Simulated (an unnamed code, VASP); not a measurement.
# Be53C27 (V_Be): VASP beside the unnamed code, part 2 of 2

One calculation is typed for both programs; each brings its own data sets. How far apart do they land? Of the first pair: The structure shown is the start of the unnamed-code relaxation below; VASP solves that cell, so the two are compared at the walk's first step.

VASP 6.6.1 and the unnamed code.

So far: The starting structure; the unnamed code: relaxation, PBE0.

In doubt: the hybrid run may have settled on a false gap or state (step 2), so the values of those runs are not to be relied on; a hybrid run on one k-point (unnamed code), which bears on gaps, levels and energies.

## (3) VASP: single point, PBE0, start cell, pair 1

Level of this step: PBE0; plane waves and PAW (Be, C) (VASP).

The same cell, functional, mesh and smearing now go to VASP, with its own data sets.

Lines of VASP's logs that name or quote its potential files are left out.

The run reads the wave functions of an earlier VASP run, which isn't shown here.

File INCAR:

```
SYSTEM = Be53C27
PREC = Accurate
ENCUT = 520
EDIFF = 1E-06
NELM = 100
ISMEAR = -1
SIGMA = 0.01
LREAL = Auto
ALGO = Normal
LHFCALC = .TRUE.
AEXX = 0.25
GGA = PE
LASPH = .TRUE.
NBANDS = 163
PRECFOCK = Fast
LORBIT = 11
LWAVE = .FALSE.
LCHARG = .FALSE.
ISIF = 2
```

File POSCAR:

```
Be53C27
1.0
    0.0000000000      6.4586747732      6.4586747732
    6.4586747732      0.0000000000      6.4586747732
    6.4586747732      6.4586747732      0.0000000000
Be C
53 27
Direct
    0.2491997285      0.2513673558      0.2485804064
    0.0843052204      0.0810537794      0.0835310677
    0.2639860436      0.2642957046      0.5686925149
    0.0842278051      0.0811311946      0.4168037708
    0.2491223132      0.2514447711      0.9165967026
    0.0872470003      0.0841503898      0.7471346939
    0.2611216789      0.5727955238      0.2605023568
    0.0843826356      0.4138619909      0.0837633135
    0.2611216789      0.5727955238      0.5712472186
    0.0877114919      0.4116169483      0.4156425419
    0.2506706185      0.5837110758      0.9156677194
    0.0877114919      0.4116169483      0.7506957960
    0.2491997285      0.9193062367      0.2485804064
    0.0874018308      0.7443477445      0.0866276782
    0.2507480337      0.9174482704      0.5820853553
    0.0876340766      0.7475217703      0.4152554656
    0.2507480337      0.9174482704      0.9154354736
    0.0874018308      0.7443477445      0.7472895245
    0.5693118370      0.2642957046      0.2633667215
    0.4175005082      0.0810537794      0.0835310677
    0.5693118370      0.2642957046      0.5686925149
    0.4159522029      0.0836858983      0.4153328808
    0.5825498469      0.2522963390      0.9154354736
    0.4159522029      0.0836858983      0.7506957960
    0.5718665407      0.5727955238      0.2605023568
    0.4163392793      0.4116943635      0.0870147545
    0.5827820926      0.5834014147      0.5821627705
    0.5827820926      0.5834014147      0.9173708552
    0.4163392793      0.4116943635      0.7506183807
    0.5827820926      0.9175256857      0.2500512964
    0.4158747877      0.7475217703      0.0870147545
    0.5827820926      0.9186094994      0.5821627705
    0.4159522029      0.7474443550      0.4153328808
    0.5827820926      0.9175256857      0.9153580584
    0.4188939829      0.7466702024      0.7500764739
    0.9172160247      0.2514447711      0.2485029911
    0.7477540160      0.0841503898      0.0866276782
    0.9161322110      0.2522189237      0.5818531095
    0.7513925334      0.0837633135      0.4152554656
    0.9161322110      0.2522189237      0.9155128889
    0.7477540160      0.0841503898      0.7471346939
    0.9162870415      0.5837110758      0.2500512964
    0.7513925334      0.4116943635      0.0870147545
    0.9180675925      0.5834788300      0.5820853553
    0.7513925334      0.4116943635      0.4155651266
    0.9162870415      0.5837110758      0.9156677194
    0.7506957960      0.4151780503      0.7499216434
    0.9161322110      0.9175256857      0.2500512964
    0.7479862618      0.7442703293      0.0867050935
    0.9161322110      0.9175256857      0.5820079400
    0.7506957960      0.7466702024      0.4182746608
    0.9162870415      0.9181450078      0.9156677194
    0.7506957960      0.7466702024      0.7500764739
    0.0005419068      0.9994580932      0.9997677542
    0.0006967374      0.9991484321      0.3329630420
    0.0004644916      0.9995355084      0.6659260841
    0.0008515679      0.3317243978      0.0002322458
    0.0008515679      0.3317243978      0.3329630420
    0.9999225847      0.3340468557      0.6658486688
    0.0007741526      0.6646874399      0.0001548305
    0.0003870763      0.6652293467      0.3338920252
    0.0003096610      0.6653067620      0.6662357451
    0.3335823641      0.9991484321      0.0000774153
    0.3335823641      0.9991484321      0.3329630420
    0.3346661778      0.9986839405      0.6661583299
    0.3335823641      0.3317243978      0.0002322458
    0.3291696942      0.3277762195      0.3285503721
    0.3290922789      0.3278536347      0.6802479075
    0.3345113473      0.6652293467      0.9997677542
    0.3292471095      0.6793189244      0.3286277874
    0.3344339320      0.6653067620      0.6662357451
    0.6666228214      0.9994580932      0.9997677542
    0.6669324825      0.9986839405      0.3338920252
    0.6669324825      0.9986839405      0.6661583299
    0.6665454062      0.3339694404      0.9992258474
    0.6808672296      0.3278536347      0.3284729568
    0.6665454062      0.3339694404      0.6659260841
    0.6668550672      0.6653067620      0.9996903390
    0.6668550672      0.6653067620      0.3338146099
    0.6670098977      0.6662357451      0.6662357451
```

File KPOINTS:

```
Automatic mesh
0
Gamma
1 1 1
0 0 0
```

The projector-augmented-wave data sets are Be and C (PBE family, release 64).

Launch:

```console
$ export OMP_NUM_THREADS=3
$ mpirun -np 1 vasp_gam
```

Numbers of over 12 decimals in the logs are rounded to 6 here.

What it wrote:

```text
[banner, memory and clock lines left out]
running    1 mpi-ranks, on    1 nodes
[...]
Offloading initialized ...    1 GPUs detected
[...]
LDA part: xc-table for (Slater+PW92), standard interpolation
 found WAVECAR, reading the header
 POSCAR, INCAR and KPOINTS ok, starting setup
[...]
reading WAVECAR
 the WAVECAR file was read successfully
 initial charge from wavefunction
 entering main loop
       N       E                     dE             d eps       ncg     rms          rms(c)
DAV:   1    -0.519208803618E+03   -0.51921E+03   -0.55961E+00   332   0.752E+00    0.229E+00
DAV:   2    -0.519254780664E+03   -0.45977E-01   -0.10774E-01   364   0.838E-01    0.169E+00
DAV:   3    -0.519247305789E+03    0.74749E-02   -0.46066E-03   372   0.169E-01    0.955E-01
DAV:   4    -0.519244189818E+03    0.31160E-02   -0.93801E-04   348   0.883E-02    0.543E-01
[...]
DAV:   9    -0.519242667480E+03    0.87402E-05   -0.36418E-06   316   0.585E-03    0.312E-02
DAV:  10    -0.519242665804E+03    0.16756E-05   -0.14948E-06   172   0.385E-03    0.171E-02
DAV:  11    -0.519242666058E+03   -0.25337E-06   -0.72911E-07   172   0.259E-03
   1 F= -.51924267E+03 E0= -.51924267E+03  d E =-.203036E-14
```

Parts of OUTCAR (step 3):

```text
  FREE ENERGIE OF THE ION-ELECTRON SYSTEM (eV)
  ---------------------------------------------------
  free  energy   TOTEN  =      -519.2426660578 eV

  energy  without entropy=     -519.2426660578  energy(sigma->0) =     -519.24266606
```

The run ends at a pressure of 0.70 GPa, with forces up to 0.035 eV/Å.

## (4) Comparison

Known differences besides the potentials themselves: exact exchange at q = 0 is treated differently, which shows on coarse meshes; VASP keeps PBE cores, the unnamed code makes them for the functional; the cutoff is 420 eV in the unnamed code and 520 eV in VASP (PREC = Accurate, projectors in real space); VASP takes a coarser grid for exact exchange (PRECFOCK = Fast). Total energies have different zeros and are not compared.

The largest component of a force difference here is 20 meV/Å.

## (5) the unnamed code: relaxation, PBE0

This run makes the geometry at which the two programs are then compared.

The structure compared here is the end of the unnamed-code relaxation.

This is the run of step 2 again, met here at its other cell.

## (6) VASP: single point, PBE0, relaxed atoms in a fixed cell, pair 2

The same cell, functional, mesh and smearing now go to VASP, with its own data sets.

The run reads the wave functions of an earlier VASP run, which isn't shown here.

INCAR is that of step 3.

File POSCAR:

```
Be53C27
1.0
    0.0000000000      6.4586747700      6.4586747700
    6.4586747700      0.0000000000      6.4586747700
    6.4586747700      6.4586747700      0.0000000000
Be C
53 27
Direct
    0.2492000000      0.2515300000      0.2485300000
    0.0842400000      0.0810500000      0.0835700000
    0.2640900000      0.2644500000      0.5685900000
    0.0842400000      0.0810500000      0.4168600000
    0.2492000000      0.2515200000      0.9164500000
    0.0873600000      0.0841000000      0.7471300000
    0.2612200000      0.5727400000      0.2605500000
    0.0844000000      0.4138500000      0.0837300000
    0.2612400000      0.5727200000      0.5711900000
    0.0877700000      0.4115800000      0.4156700000
    0.2507200000      0.5837000000      0.9156400000
    0.0877700000      0.4115900000      0.7507000000
    0.2492700000      0.9192500000      0.2485900000
    0.0874300000      0.7442300000      0.0867600000
    0.2507100000      0.9175900000      0.5820500000
    0.0877600000      0.7474300000      0.4152700000
    0.2507100000      0.9175800000      0.9153700000
    0.0874300000      0.7442300000      0.7472900000
    0.5692600000      0.2644500000      0.2634100000
    0.4175300000      0.0810500000      0.0835700000
    0.5692600000      0.2644500000      0.5685900000
    0.4159700000      0.0837000000      0.4153000000
    0.5825700000      0.2522700000      0.9154300000
    0.4159700000      0.0837000000      0.7507400000
    0.5718800000      0.5727400000      0.2605500000
    0.4163300000      0.4115900000      0.0871000000
    0.5827600000      0.5834300000      0.5820900000
    0.5827600000      0.5834300000      0.9174300000
    0.4163300000      0.4115900000      0.7507000000
    0.5827200000      0.9175800000      0.2500400000
    0.4159300000      0.7474300000      0.0870900000
    0.5827900000      0.9187000000      0.5821100000
    0.4159300000      0.7474300000      0.4152700000
    0.5827200000      0.9175800000      0.9153700000
    0.4190000000      0.7465900000      0.7500600000
    0.9171300000      0.2515300000      0.2485300000
    0.7478000000      0.0841000000      0.0866900000
    0.9161100000      0.2522700000      0.5819000000
    0.7514100000      0.0837000000      0.4153000000
    0.9161100000      0.2522700000      0.9154300000
    0.7478000000      0.0841000000      0.7471300000
    0.9163200000      0.5837000000      0.2500500000
    0.7513700000      0.4115900000      0.0871000000
    0.9181000000      0.5834300000      0.5820900000
    0.7513700000      0.4115800000      0.4156700000
    0.9163200000      0.5837000000      0.9156400000
    0.7506400000      0.4151400000      0.7499700000
    0.9160400000      0.9175800000      0.2500400000
    0.7479700000      0.7442300000      0.0867600000
    0.9160400000      0.9175900000      0.5820500000
    0.7507300000      0.7465900000      0.4183300000
    0.9162800000      0.9182300000      0.9156000000
    0.7507300000      0.7465900000      0.7500600000
    0.0004800000      0.9995100000      0.9998000000
    0.0007400000      0.9991100000      0.3329300000
    0.0004700000      0.9995100000      0.6659300000
    0.0008500000      0.3317200000      0.0001800000
    0.0008500000      0.3317100000      0.3329700000
    0.9999000000      0.3340200000      0.6658900000
    0.0008000000      0.6646500000      0.0001300000
    0.0003900000      0.6652500000      0.3338700000
    0.0003800000      0.6652600000      0.6662000000
    0.3336000000      0.9991100000      0.0000700000
    0.3336000000      0.9991100000      0.3329300000
    0.3345900000      0.9987200000      0.6662000000
    0.3336400000      0.3317200000      0.0001800000
    0.3291800000      0.3278200000      0.3285100000
    0.3291800000      0.3278200000      0.6802100000
    0.3345400000      0.6652600000      0.9997200000
    0.3292800000      0.6792000000      0.3286200000
    0.3345400000      0.6652600000      0.6662000000
    0.6666000000      0.9995100000      0.9998000000
    0.6668700000      0.9987200000      0.3339200000
    0.6668700000      0.9987200000      0.6662000000
    0.6665600000      0.3340200000      0.9992300000
    0.6808800000      0.3278200000      0.3285100000
    0.6665700000      0.3340200000      0.6658900000
    0.6668700000      0.6652600000      0.9997200000
    0.6668700000      0.6652500000      0.3338700000
    0.6669400000      0.6662500000      0.6662600000
```

KPOINTS is that of step 3.

What it wrote:

```text
[... set-up lines as in an earlier step ...]
 entering main loop
       N       E                     dE             d eps       ncg     rms          rms(c)
DAV:   1    -0.519209425922E+03   -0.51921E+03   -0.55962E+00   332   0.752E+00    0.229E+00
DAV:   2    -0.519255363311E+03   -0.45937E-01   -0.10771E-01   364   0.837E-01    0.169E+00
DAV:   3    -0.519247892702E+03    0.74706E-02   -0.46028E-03   372   0.169E-01    0.955E-01
DAV:   4    -0.519244777988E+03    0.31147E-02   -0.93588E-04   348   0.882E-02    0.543E-01
[...]
DAV:   9    -0.519243256268E+03    0.87360E-05   -0.36392E-06   308   0.584E-03    0.312E-02
DAV:  10    -0.519243254593E+03    0.16743E-05   -0.14935E-06   172   0.384E-03    0.171E-02
DAV:  11    -0.519243254848E+03   -0.25444E-06   -0.72826E-07   172   0.259E-03
   1 F= -.51924325E+03 E0= -.51924325E+03  d E =-.215807E-10
```

OUTCAR, selected parts (step 6):

```text
  FREE ENERGIE OF THE ION-ELECTRON SYSTEM (eV)
  ---------------------------------------------------
  free  energy   TOTEN  =      -519.2432548479 eV

  energy  without entropy=     -519.2432548479  energy(sigma->0) =     -519.24325485
```

The run ends at a pressure of 0.70 GPa, with forces up to 0.019 eV/Å.

## (7) Differences

The two programs side by side:

| quantity | unnamed code | VASP | difference |
| --- | --- | --- | --- |
| gap on the k mesh (eV) | 1.206 | 1.415 | -0.209 |

A gap on the mesh is an upper bound, since the band edges may lie between its points.

## (8) Outcome

| Property | Result |
| --- | --- |
| r.m.s. force difference (single point, PBE0, start cell, pair 1) | 6.2 meV/Å |
| difference in gap on the k mesh (single point, PBE0, relaxed atoms in a fixed cell, pair 2) | -0.21 eV |

In words: The difference in gap on the k mesh is -0.21 eV (single point, PBE0, relaxed atoms in a fixed cell, pair 2), beyond the 0.08 eV picked in this series as the mark of a large difference. What causes the difference of the single point, PBE0, relaxed atoms in a fixed cell, pair 2 pair stays open here. Such differences can come from data sets, numerical settings and the points named under the comparisons, not from the functional's error against experiment.

[Lines on the potential files, build, host, timing and source positions are cut from VASP's logs without a mark.]

[Logs are printed without paths, hosts, clocks, repeated set-up lines and the standing remarks that a program may print on its own settings, such as how far it seeks lower states.]

[Hosts, paths, dates, database ids (printed as entryN), source tags and the programs' standing remarks are cut or masked in the printed files.]

[VASP runs that did not converge can be left out without a line of their own.]
